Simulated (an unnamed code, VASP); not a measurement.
# SnS2 in two plane-wave programs

One calculation is typed for both programs; each brings its own data sets and cutoff. How far apart do they land?

Calculated with the unnamed code; plane waves, with VASP 6.6.1 beside it; relaxation of cell and atoms at PBE with D3(BJ).

## Step 1: Set-up

Symmetry: P-3m1, No. 164, trigonal system. Conventional cell: a = 3.639 Å, b = 3.639 Å, c = 5.785 Å, α = 90.00°, β = 90.00°, γ = 120.00°. Nearest to Sn lie 6 S at 2.55 Å. Nearest to S lie 3 Sn at 2.55 Å. Farther neighbours and most contacts between anions are not listed.

As a file:

```xyz
3
Lattice="3.6390 0.0000 0.0000 -1.8195 3.1515 0.0000 0.0000 0.0000 5.7853" Properties=species:S:1:pos:R:3 pbc="T T T"
Sn    0.0000    0.0000    0.0000
S     1.8195    1.0505    1.4538
S     0.0000    2.1010    4.3315
```

## Step 2: VASP: relaxation of cell and atoms, PBE with D3(BJ)

The relaxed volume is the usual yardstick between codes: its relative difference is about their pressure difference at one cell divided by the bulk modulus.

Lines of VASP's logs that name or quote its potential files are left out.

Contents of INCAR:

```
SYSTEM = SnS2
PREC = Accurate
ENCUT = 520
EDIFF = 1E-06
NELM = 100
ISMEAR = -1
SIGMA = 0.05
LREAL = .FALSE.
ALGO = Normal
GGA = PE
IVDW = 12
NBANDS = 19
LORBIT = 11
LWAVE = .FALSE.
LCHARG = .FALSE.
KPAR = 2
IBRION = 2
NSW = 60
ISIF = 3
EDIFFG = -0.01
```

Contents of POSCAR:

```
SnS2
1.0
    3.6390000000      0.0000000000      0.0000000000
   -1.8195000000      3.1514664444      0.0000000000
    0.0000000000      0.0000000000      5.7853000000
Sn S
1 2
Direct
    0.0000000000      0.0000000000      0.0000000000
    0.6666666667      0.3333333333      0.2513000000
    0.3333333333      0.6666666667      0.7487000000
```

Contents of KPOINTS:

```
Automatic mesh
0
Gamma
6 6 4
0 0 0
```

PAW data sets: Sn_d and S (PBE family, release 64).

Launch:

```
mpirun -np 2 vasp_std
```

Numbers of over 12 decimals in the logs are rounded to 6 here.

The log of the run:

```text
[banner, memory and clock lines left out]
running    2 mpi-ranks, on    1 nodes
 distrk:  each k-point on    1 cores,    2 groups
 distr:  one band on    1 cores,    1 groups

 POSCAR found type information on POSCAR SnS
 POSCAR found :  2 types and       3 ions
 LDA part: xc-table for (Slater+PW92), standard interpolation
 POSCAR, INCAR and KPOINTS ok, starting setup
 FFT: planning ... GRIDC
 FFT: planning ... GRID_SOFT
 FFT: planning ... GRID
 WAVECAR not read
 entering main loop
       N       E                     dE             d eps       ncg     rms          rms(c)
DAV:   1     0.217514863529E+03    0.21751E+03   -0.12423E+04   936   0.166E+03
DAV:   2     0.121313767051E+02   -0.20538E+03   -0.19845E+03   948   0.430E+02
DAV:   3    -0.127308683898E+02   -0.24862E+02   -0.24180E+02  1136   0.124E+02
DAV:   4    -0.135997269167E+02   -0.86886E+00   -0.86659E+00  1086   0.242E+01
DAV:   5    -0.136239572744E+02   -0.24230E-01   -0.24226E-01  1327   0.418E+00    0.904E+00
DAV:   6    -0.131366299662E+02    0.48733E+00   -0.98691E-01  1371   0.113E+01    0.649E+00
DAV:   7    -0.131075648814E+02    0.29065E-01   -0.31360E-01  1169   0.369E+00    0.203E+00
DAV:   8    -0.131063039394E+02    0.12609E-02   -0.29360E-02  1214   0.178E+00    0.666E-01
DAV:   9    -0.131067116919E+02   -0.40775E-03   -0.27667E-03  1091   0.411E-01    0.168E-01
DAV:  10    -0.131067070968E+02    0.45952E-05   -0.35753E-04  1193   0.146E-01    0.683E-02
DAV:  11    -0.131067600194E+02   -0.52923E-04   -0.70511E-05  1021   0.525E-02    0.167E-02
DAV:  12    -0.131067623695E+02   -0.23501E-05   -0.36627E-06  1193   0.140E-02    0.156E-02
DAV:  13    -0.131067643543E+02   -0.19849E-05   -0.36581E-06   991   0.140E-02    0.451E-03
DAV:  14    -0.131067643624E+02   -0.81031E-08   -0.75506E-08   639   0.211E-03
   1 F= -.14111875E+02 E0= -.14111875E+02  d E =-.141119E+02
[... from here on, the cycles between the ionic steps are left out ...]
   2 F= -.14113378E+02 E0= -.14113377E+02  d E =-.150250E-02
   3 F= -.14128217E+02 E0= -.14128217E+02  d E =-.163424E-01
   4 F= -.14128214E+02 E0= -.14128214E+02  d E =-.163389E-01
   5 F= -.14128270E+02 E0= -.14128270E+02  d E =-.561084E-04
   6 F= -.14128417E+02 E0= -.14128417E+02  d E =-.202899E-03
   7 F= -.14128449E+02 E0= -.14128449E+02  d E =-.235441E-03
   8 F= -.14128471E+02 E0= -.14128471E+02  d E =-.256665E-03
   9 F= -.14128507E+02 E0= -.14128507E+02  d E =-.361899E-04
  10 F= -.14128558E+02 E0= -.14128558E+02  d E =-.870188E-04
 curvature:  -1.67 expect dE=-0.151E-03 dE for cont linesearch -0.382E-06
 trial: gam= 0.89420 g(F)=  0.109E-04 g(S)=  0.797E-04 ort =-0.705E-05 (trialstep = 0.740E+00)
 search vector abs. value=  0.251E-03
 bond charge predicted
       N       E                     dE             d eps       ncg     rms          rms(c)
DAV:   1    -0.131430994151E+02    0.91668E-03   -0.14987E-02  1121   0.140E+00    0.121E-01
DAV:   2    -0.131427647424E+02    0.33467E-03   -0.12274E-03  1178   0.449E-01    0.673E-02
DAV:   3    -0.131426440523E+02    0.12069E-03   -0.26998E-04  1203   0.231E-01    0.227E-02
DAV:   4    -0.131426406700E+02    0.33823E-05   -0.28758E-05  1346   0.470E-02    0.111E-02
DAV:   5    -0.131426407585E+02   -0.88558E-07   -0.17480E-06   639   0.155E-02
  11 F= -.14128595E+02 E0= -.14128595E+02  d E =-.372952E-04
 trial-energy change:   -0.000037  1 .order   -0.000027   -0.000062    0.000009
 step:   0.6887(harm=  0.6461)  dis= 0.00046  next Energy=   -14.128595 (dE=-0.376E-04)
 reached required accuracy - stopping structural energy minimisation
```

From OUTCAR (step 2):

```text
ion  position               nearest neighbor table
   1  0.000  0.000  0.000-   2 2.55   3 2.55   2 2.55   3 2.55   2 2.55   3 2.55
   2  0.667  0.333  0.251-   1 2.55   1 2.55   1 2.55
   3  0.333  0.667  0.749-   1 2.55   1 2.55   1 2.55

  LATTYP: Found a hexagonal cell.
 ALAT       =     3.6390000000
 C/A-ratio  =     1.5898048915

 Subroutine GETGRP returns: Found 12 space group operations
 (whereof 12 operations were pure point group operations)

The static configuration has the point symmetry D_3d.

 Found     24 irreducible k-points:

   k-points           NKPTS =     24   k-points in BZ     NKDIM =     24   number of bands    NBANDS=     19

   dimension x,y,z NGX =    28 NGY =   28 NGZ =   48
   dimension x,y,z NGXF=    56 NGYF=   56 NGZF=   96

   ENCUT  =  520.0 eV  38.22 Ry    6.18 a.u.   6.77  6.77 10.76*2*pi/ulx,y,z

   NELECT =      26.0000    total number of electrons

 k-points in reciprocal lattice and weights: Automatic mesh
   0.00000000  0.00000000  0.00000000       0.007
   0.16666667 -0.00000000  0.00000000       0.042
   0.33333333  0.00000000  0.00000000       0.042
   0.50000000  0.00000000  0.00000000       0.021
   0.16666667  0.16666667  0.00000000       0.042
   0.33333333  0.16666667  0.00000000       0.083
   0.33333333  0.33333333  0.00000000       0.014
   0.00000000  0.00000000  0.25000000       0.014
   0.16666667 -0.00000000  0.25000000       0.042
[...]
0.33333333  0.16666667  0.50000000       0.083
   0.33333333  0.33333333  0.50000000       0.014

 Edisp (eV)   -0.98454

 average (electrostatic) potential at core
       1-101.7584       2 -85.7114       3 -85.7114

 E-fermi :   5.5065

 k-point     1 :       0.0000    0.0000    0.0000
  band No.  band energies     occupation
    ...
      9       4.1185      2.00000
     10       4.1185      2.00000
     11       4.3551      2.00000
     12       4.3551      2.00000
     13       4.8650      1.99999
     14       6.5769      0.00000
     15       8.3685      0.00000
     16      10.1666      0.00000
     17      10.1666      0.00000
     18      13.8359      0.00000
    ...

 k-point     2 :       0.1667   -0.0000    0.0000
  band No.  band energies     occupation
    ...
      9       2.2556      2.00000
     10       3.3461      2.00000
     11       3.3647      2.00000
     12       4.6254      2.00000
     13       4.8079      2.00000
     14       7.5530      0.00000
     15       9.1917      0.00000
     16      10.1828      0.00000
     17      10.6103      0.00000
     18      12.6412      0.00000
    ...

 k-point     3 :       0.3333    0.0000    0.0000
  band No.  band energies     occupation
    ...
      9       0.8684      2.00000
     10       2.0602      2.00000
     11       2.5375      2.00000
     12       4.2954      2.00000
     13       4.5626      2.00000
     14       6.8658      0.00000
     15       9.4131      0.00000
     16      10.8609      0.00000
     17      11.0644      0.00000
     18      11.9426      0.00000
    ...

 Edisp (eV)   -0.98595

  Total       0.00789     0.00789     0.00968     0.00000     0.00000    -0.00000
  in kB       0.18692     0.18692     0.22928     0.00000     0.00000    -0.00000
  external pressure =        0.20 kB  Pullay stress =        0.00 kB

  energy-cutoff  :      520.00
  volume of cell :       67.61
      direct lattice vectors                 reciprocal lattice vectors
     3.669547565 -0.000000000 -0.000000000     0.272513159  0.157335546 -0.000000000
    -1.834773783  3.177921412  0.000000000     0.000000000  0.314671092 -0.000000000
     0.000000000  0.000000000  5.797567238    -0.000000000 -0.000000000  0.172486141

 POSITION                                       TOTAL-FORCE (eV/Angst)
 -----------------------------------------------------------------------------------
      0.00000      0.00000      0.00000         0.000000     -0.000000      0.000000
      1.83477      1.05931      1.47648         0.000000      0.000000      0.003942
     -0.00000      2.11861      4.32109        -0.000000     -0.000000     -0.003942
 -----------------------------------------------------------------------------------
    total drift:                               -0.000000     -0.000000      0.000000

  FREE ENERGIE OF THE ION-ELECTRON SYSTEM (eV)
  ---------------------------------------------------
  free  energy   TOTEN  =       -14.1285949287 eV

  energy  without entropy=      -14.1285947531  energy(sigma->0) =      -14.12859484

 reached required accuracy - stopping structural energy minimisation

 total charge
# of ion       s       p       d       tot
------------------------------------------
    1        1.022   1.030  10.139  12.191
    2        1.366   2.334   0.000   3.700
    3        1.366   2.334   0.000   3.700
--------------------------------------------------
tot          3.755   5.698  10.139  19.592

[... 3 further parts left out ...]
```

CONTCAR:

```
SnS2
   1.00000000000000
     3.6695475651788341   -0.0000000000000001   -0.0000000000000000
    -1.8347737825894170    3.1779214118693493    0.0000000000000000
     0.0000000000000001    0.0000000000000000    5.7975672378975469
  Sn              S
     1     2
Direct
     0.0000000000000000    0.0000000000000000    0.0000000000000000
     0.6666666667000030    0.3333333332999970    0.2546725096971778
     0.3333333332999970    0.6666666667000030    0.7453274903028222
```

## Step 3: unnamed code: relaxation of cell and atoms, PBE with D3(BJ)

The unnamed code runs on its default PAW (the set named soft_2) files.

The same cell, functional, mesh and smearing now go to the unnamed code, which takes its cutoff from its data sets.

Contents of input.yaml:

```yaml
crystal:
  lattice:
    - [3.639, 0.0, 0.0]
    - [-1.8195, 3.1514664444, 0.0]
    - [0.0, 0.0, 5.7853]
  atoms:
    - { symbol: Sn, position: [0.0, 0.0, 0.0] }
    - { symbol: S, position: [0.6666666667, 0.3333333333, 0.2513] }
    - { symbol: S, position: [0.3333333333, 0.6666666667, 0.7487] }
hamiltonian:
  xc: pbe
  pseudopotentials: { kind: paw }
  dispersion: d3bj
kpoints:
  mp_grid: { grid: [6, 6, 4] }
scf:
  occupations: { method: fermi_dirac, width: 0.05 }
relax:
  f_tol: 0.01
  max_steps: 60
  cell: { stress_tol: 0.05 }
output:
  forces: true
  stress: true
  write_density: true
  write_potential: true
  elf: true
  volumetric_format: npy
```

Launch:

```
dft run input.yaml --threads 4 --pin off --max-ram 9216MiB --backend cpu --events-out ev --progress --plain --runs-dir out
```

The log of the run:

```text
Engine: dft, aarch64-unknown-linux-gnu
Pseudopotentials: kind: paw
Pseudopotential: Sn, paw, valence charge 14, recommended cutoff 420 eV (normal), Sn.paw
Pseudopotential: S, paw, valence charge 6, recommended cutoff 420 eV (normal), S.paw
Functional definition: PBE
  parameter kappa = 0.804
  parameter beta = 0.066725
  exchange = pbe_x(kappa = kappa, mu = beta*pi^2/3)
  correlation = pbe_c(beta = beta)
Crystal: 3 atoms, lattice volume = 66.347 Å³
Basis set: ecut = 420 eV, 1291 PW (Γ), exchange–correlation on 50×50×80 points (8 copies of the dense FFT grid, shifted against one another)
Bands: 17, of which v1, the nominal top of the filled ones, is band 13 counted from 1 (12 counted from 0)
Symmetry: 12 space group operations
Space group: P-3m1 (ITA 164), of the structure as read, at distance tolerance 4.0e-5 Å
k-points: 24 of 144
Non-local potential: Sn, projectors of the file, l = 0: 2, l = 1: 2, l = 2: 2, l = 3: 2
Non-local potential: S, projectors of the file, l = 0: 2, l = 1: 2, l = 2: 2
PAW form: soft (Blöchl's): semilocal exchange-correlation on the pseudo side does not see the compensation charge
PAW one-centre angular grid: Sn, 590 points (default); XC on 64 Gauss nodes
PAW one-centre angular grid: S, 110 points (default); XC on 64 Gauss nodes
Initial density: superposition of atomic densities (neutral atoms: chi_scale 0, normalization atom), corrected by the library's trained network
Initial wavefunctions: pseudopotential atomic-orbital guess
Functional: x = pbe(κ = 0.804, μ = 0.219515), c = pbe(β = 0.066725)
SCF iter   1: F=—  HF=-7830.376763 eV  |F-HF|=—  |Δ(HF+E_count)|=         —  Δρ=1.12e-3  dr2=7.72e-4  ethr=1.77e-3  ⟨swp⟩=6.2  Hψ=2408  notcnv=0
preconditioner: auto → Resta (q_TF=auto, 2.334 Å⁻¹)  ε∞=3.1  [insulator: Δε(μ)=1.401 eV  Ē_g=16.181 eV  σ=0.050 eV  W_gap=1.00  n_scr=22 (ndim 8)  ℏωp=23.2 eV  f_vac=0.019  D(μ)=0.00/eV (n_scr^D=0)  ε∞_Penn≈3.1]
SCF iter   2: F=—  HF=-7830.375911 eV  |F-HF|=—  |Δ(HF+E_count)|=   8.51e-4  Δρ=6.05e-4  dr2=2.65e-4  ethr=2.97e-6  ⟨swp⟩=2.0  Hψ=913  notcnv=0
SCF iter   3: F=—  HF=-7830.376086 eV  |F-HF|=—  |Δ(HF+E_count)|=   1.75e-4  Δρ=3.74e-4  dr2=6.46e-5  ethr=1.02e-6  ⟨swp⟩=2.0  Hψ=720  notcnv=0
SCF iter   4: F=—  HF=-7830.376145 eV  |F-HF|=—  |Δ(HF+E_count)|=   5.83e-5  Δρ=1.51e-4  dr2=1.07e-5  ethr=2.48e-7  ⟨swp⟩=2.0  Hψ=570  notcnv=0
SCF iter   5: F=—  HF=-7830.376143 eV  |F-HF|=—  |Δ(HF+E_count)|=   1.40e-6  Δρ=5.53e-5  dr2=3.11e-6  ethr=4.13e-8  ⟨swp⟩=2.0  Hψ=720  notcnv=0
SCF iter   6: F=—  HF=-7830.376142 eV  |F-HF|=—  |Δ(HF+E_count)|=   9.27e-7  Δρ=2.40e-5  dr2=4.21e-7  ethr=1.20e-8  ⟨swp⟩=2.5  Hψ=610  notcnv=0
SCF iter   7: F=-7830.376142 eV  HF=-7830.376142 eV  |F-HF|=1.48e-8  |Δ(HF+E_count)|=   1.41e-7  Δρ=5.13e-6  dr2=1.83e-8  ethr=3.85e-10  ⟨swp⟩=8.9  Hψ=2673  notcnv=0
SCF 1 converged in 7 iterations: F = -7830.376142 eV  dr2 = 1.83e-8
  greatest PAW one-centre occupation: 0.993 electrons in one spin orbital (limit 2), on the Sn atom at site 0 (counted from 0), in its partial waves of l = 2
relax step   1: F+E_penalty+E_count = -7830.37614204 eV  Δ(F+E_penalty+E_count) = +0.000e0 eV  max|allowed force component| = 3.859e-1 eV/Å  Δτ_max = 0.0000 Å  P = +2.650 GPa  Ω = 66.347 Å³  (7 SCF iters, dr2 threshold 1.00e-7 eV, accepted)
[...]
relax step   2: F+E_penalty+E_count = -7830.38328861 eV  Δ(F+E_penalty+E_count) = -7.147e-3 eV  max|allowed force component| = 3.370e-1 eV/Å  Δτ_max = 0.0539 Å  P = -1.015 GPa  Ω = 67.347 Å³  energy of the carried Pulay correction = -2.920e-4 eV  (6 SCF iters, dr2 threshold 3.00e-7 eV, accepted)
[...]
relax step   3: F+E_penalty+E_count = -7830.39322303 eV  Δ(F+E_penalty+E_count) = -9.934e-3 eV  max|allowed force component| = 7.640e-3 eV/Å  Δτ_max = 0.0413 Å  P = -0.308 GPa  Ω = 68.225 Å³  energy of the carried Pulay correction = -5.447e-4 eV  (5 SCF iters, dr2 threshold 3.00e-7 eV, accepted)
[...]
relax step   4: F+E_penalty+E_count = -7830.39393738 eV  Δ(F+E_penalty+E_count) = -7.143e-4 eV  max|allowed force component| = 1.606e-3 eV/Å  Δτ_max = 0.0071 Å  P = +0.011 GPa  Ω = 67.686 Å³  energy of the carried Pulay correction = -3.900e-4 eV  (4 SCF iters, dr2 threshold 3.00e-7 eV, accepted)
[...]
relax step   5: F+E_penalty+E_count = -7830.39431086 eV  Δ(F+E_penalty+E_count) = -3.735e-4 eV  max|allowed force component| = 1.403e-3 eV/Å  Δτ_max = 0.0000 Å  P = +0.008 GPa  Ω = 67.686 Å³  stress off target by 2.68e-2 GPa  SCF on the basis re-selected at this cell (its energy is not comparable with the rows above)  (6 SCF iters)
basis re-selected at this cell: Δ(F+E_penalty+E_count) = -3.735e-4 eV, ΔP = -0.003 GPa vs the last step (what re-selecting the basis moved, of the pressure what is left beyond the Pulay correction that the steps carried, after the strain that the cell walked since its last selection, with what the two solves' SCF thresholds leave and, on support functions, any second-order correction that the steps lacked; it is no m [...]
SCF converged after 6 iterations
Free energy (F): -7830.394311 eV
Harris-Foulkes:  -7830.394311 eV  (|F-HF|=2.73e-12)
Internal energy: -7830.394311 eV  (E = F + TS)
E sigma→0 (E₀):  -7830.394311 eV
Entropy (-TS):   -0.000000 eV (-0.000 meV/atom)
Fermi energy:    7.331157 eV
--- Per-component energies (eV) ---
  E_band       = -116.924917
  E_kinetic    = 400.610132
  E_local      = -1539.425349  (includes V_loc(G=0)·N_el)
  E_nonlocal   = 27.017063
  E_hartree    = 819.293819
  E_xc         = -574.779122
  E_vxc        = -268.849132  (∫ρ·V_xc dr)
  E_paw        = -5343.189039  (= ΣΔE_a)
  E_vpaw       = -374.865257  (= ΣTr[D̂ρ^β])
  E_aug_tail   = 0.000003  (compensation charges beyond the density's cutoff)
  E_ewald      = -1618.936812
  E_disp       = -0.985005  (pairwise vdW)
  E_smearing   = -0.000000  (= −TS)
  E_closure    = 0.000000  (closes the sum)
  Σ components = -7830.394311   (vs F -7830.394311, Δ=0.00e0)
--- Forces (eV/Å), atoms counted from 1 ---
  atom   1  Sn     0.00000000     0.00000000     0.00000000
  atom   2  S     -0.00000000     0.00000000     0.00140345
  atom   3  S      0.00000000    -0.00000000    -0.00140345
  max |Σ_I F_I| component: 9.25e-18 eV/Å
--- Stress (GPa, compression-positive) ---
       -0.001618      -0.000000       0.000000
       -0.000000      -0.001618      -0.000000
        0.000000      -0.000000       0.026843
  P = ⅓ Tr σ = 0.0079 GPa (0.079 kbar)
--- Band table (eV; the first three rows and the last of 24) ---
  k-point 0: bands = [... 9 lower, 5.9373, 6.1738, 6.1738, 6.6975, 8.3762, 10.1765, 11.9704, 11.9704]
  k-point 1: bands = [... 9 lower, 5.8712, 5.8712, 6.2702, 6.2702, 9.1256, 10.2218, 11.8119, 11.8119]
  k-point 2: bands = [... 9 lower, 5.8283, 5.8283, 6.3443, 6.3443, 9.6158, 10.2536, 11.6648, 11.6648]
  k-point 23: bands = [... 9 lower, 2.5285, 3.0257, 6.3156, 6.3156, 9.6043, 11.8875, 11.8875, 13.5469]
--- Relaxed structure (4 steps of the walk, 4 accepted, 1 SCFs on fresh bases) ---
  F+E_penalty+E_count = -7830.39431086 eV   max|allowed force component| = 1.403e-3 eV/Å   (the final SCF, on the basis selected at the relaxed cell)
  cell:  # Å, volume = 67.6862 Å³
    - [3.671569, 0.0, 2.994361269950363e-18]
    - [-1.835785, 3.179672, -1.4971806349751826e-18]
    - [4.760450193725123e-18, 0, 5.797839]
  atoms:
    - { symbol: Sn, position: [0, 0, 0] }
    - { symbol: S, position: [0.666667, 0.333333, 0.254700] }
    - { symbol: S, position: [0.333333, 0.666667, 0.745300] }
```

It took 2.7 s on 4 threads of Arm Neoverse V1, shared host; peak memory 0.37 GiB; 9.3 s of CPU time.

## Step 4: Side by side

Known differences besides the potentials themselves: both relaxations stop at a tolerance, which leaves soft axes loose, and VASP keeps its plane-wave basis; the cutoff is 420 eV in the unnamed code and 520 eV in VASP; VASP leaves aspherical gradient terms in its spheres out (LASPH is not set), the unnamed code keeps them; the unnamed code adds a Pulay correction to the stress that steers its cell, VASP none. Total energies have different zeros and are not compared.

The two programs side by side:

| quantity | unnamed code | VASP | difference |
| --- | --- | --- | --- |
| volume (Å³) | 67.69 | 67.61 | +0.11 % |
| edge a after relaxation, in the typed setting (Å) | 3.672 | 3.670 | +0.06 % |
| edge c after relaxation, in the typed setting (Å) | 5.798 | 5.798 | +0.00 % |

The walks stopped with 0.01 GPa left in the unnamed code and 0.02 GPa in VASP; each walk ends within a tolerance, so the volume difference is uncertain by about these residues over the bulk modulus, most in soft cells.

## Step 5: Summary of results

* difference in volume (relaxation of cell and atoms, PBE with D3(BJ)): 0.11 %

The difference in volume is 0.11 % (relaxation of cell and atoms, PBE with D3(BJ)), within the 1.2 % picked in this series as the mark of a large difference, as far as the stopping tolerances let one tell. Such differences can come from data sets, numerical settings and the points named under the comparisons, not from the functional's error against experiment.

[Lines on the potential files, build, host, timing and source positions are cut from VASP's logs without a mark.]

[Logs are printed without paths, hosts, clocks, repeated set-up lines and the standing remarks that a program may print on its own settings, such as how far it seeks lower states.]

[Hosts, paths, dates, database ids (printed as entryN), source tags and the programs' standing remarks are cut or masked in the printed files.]
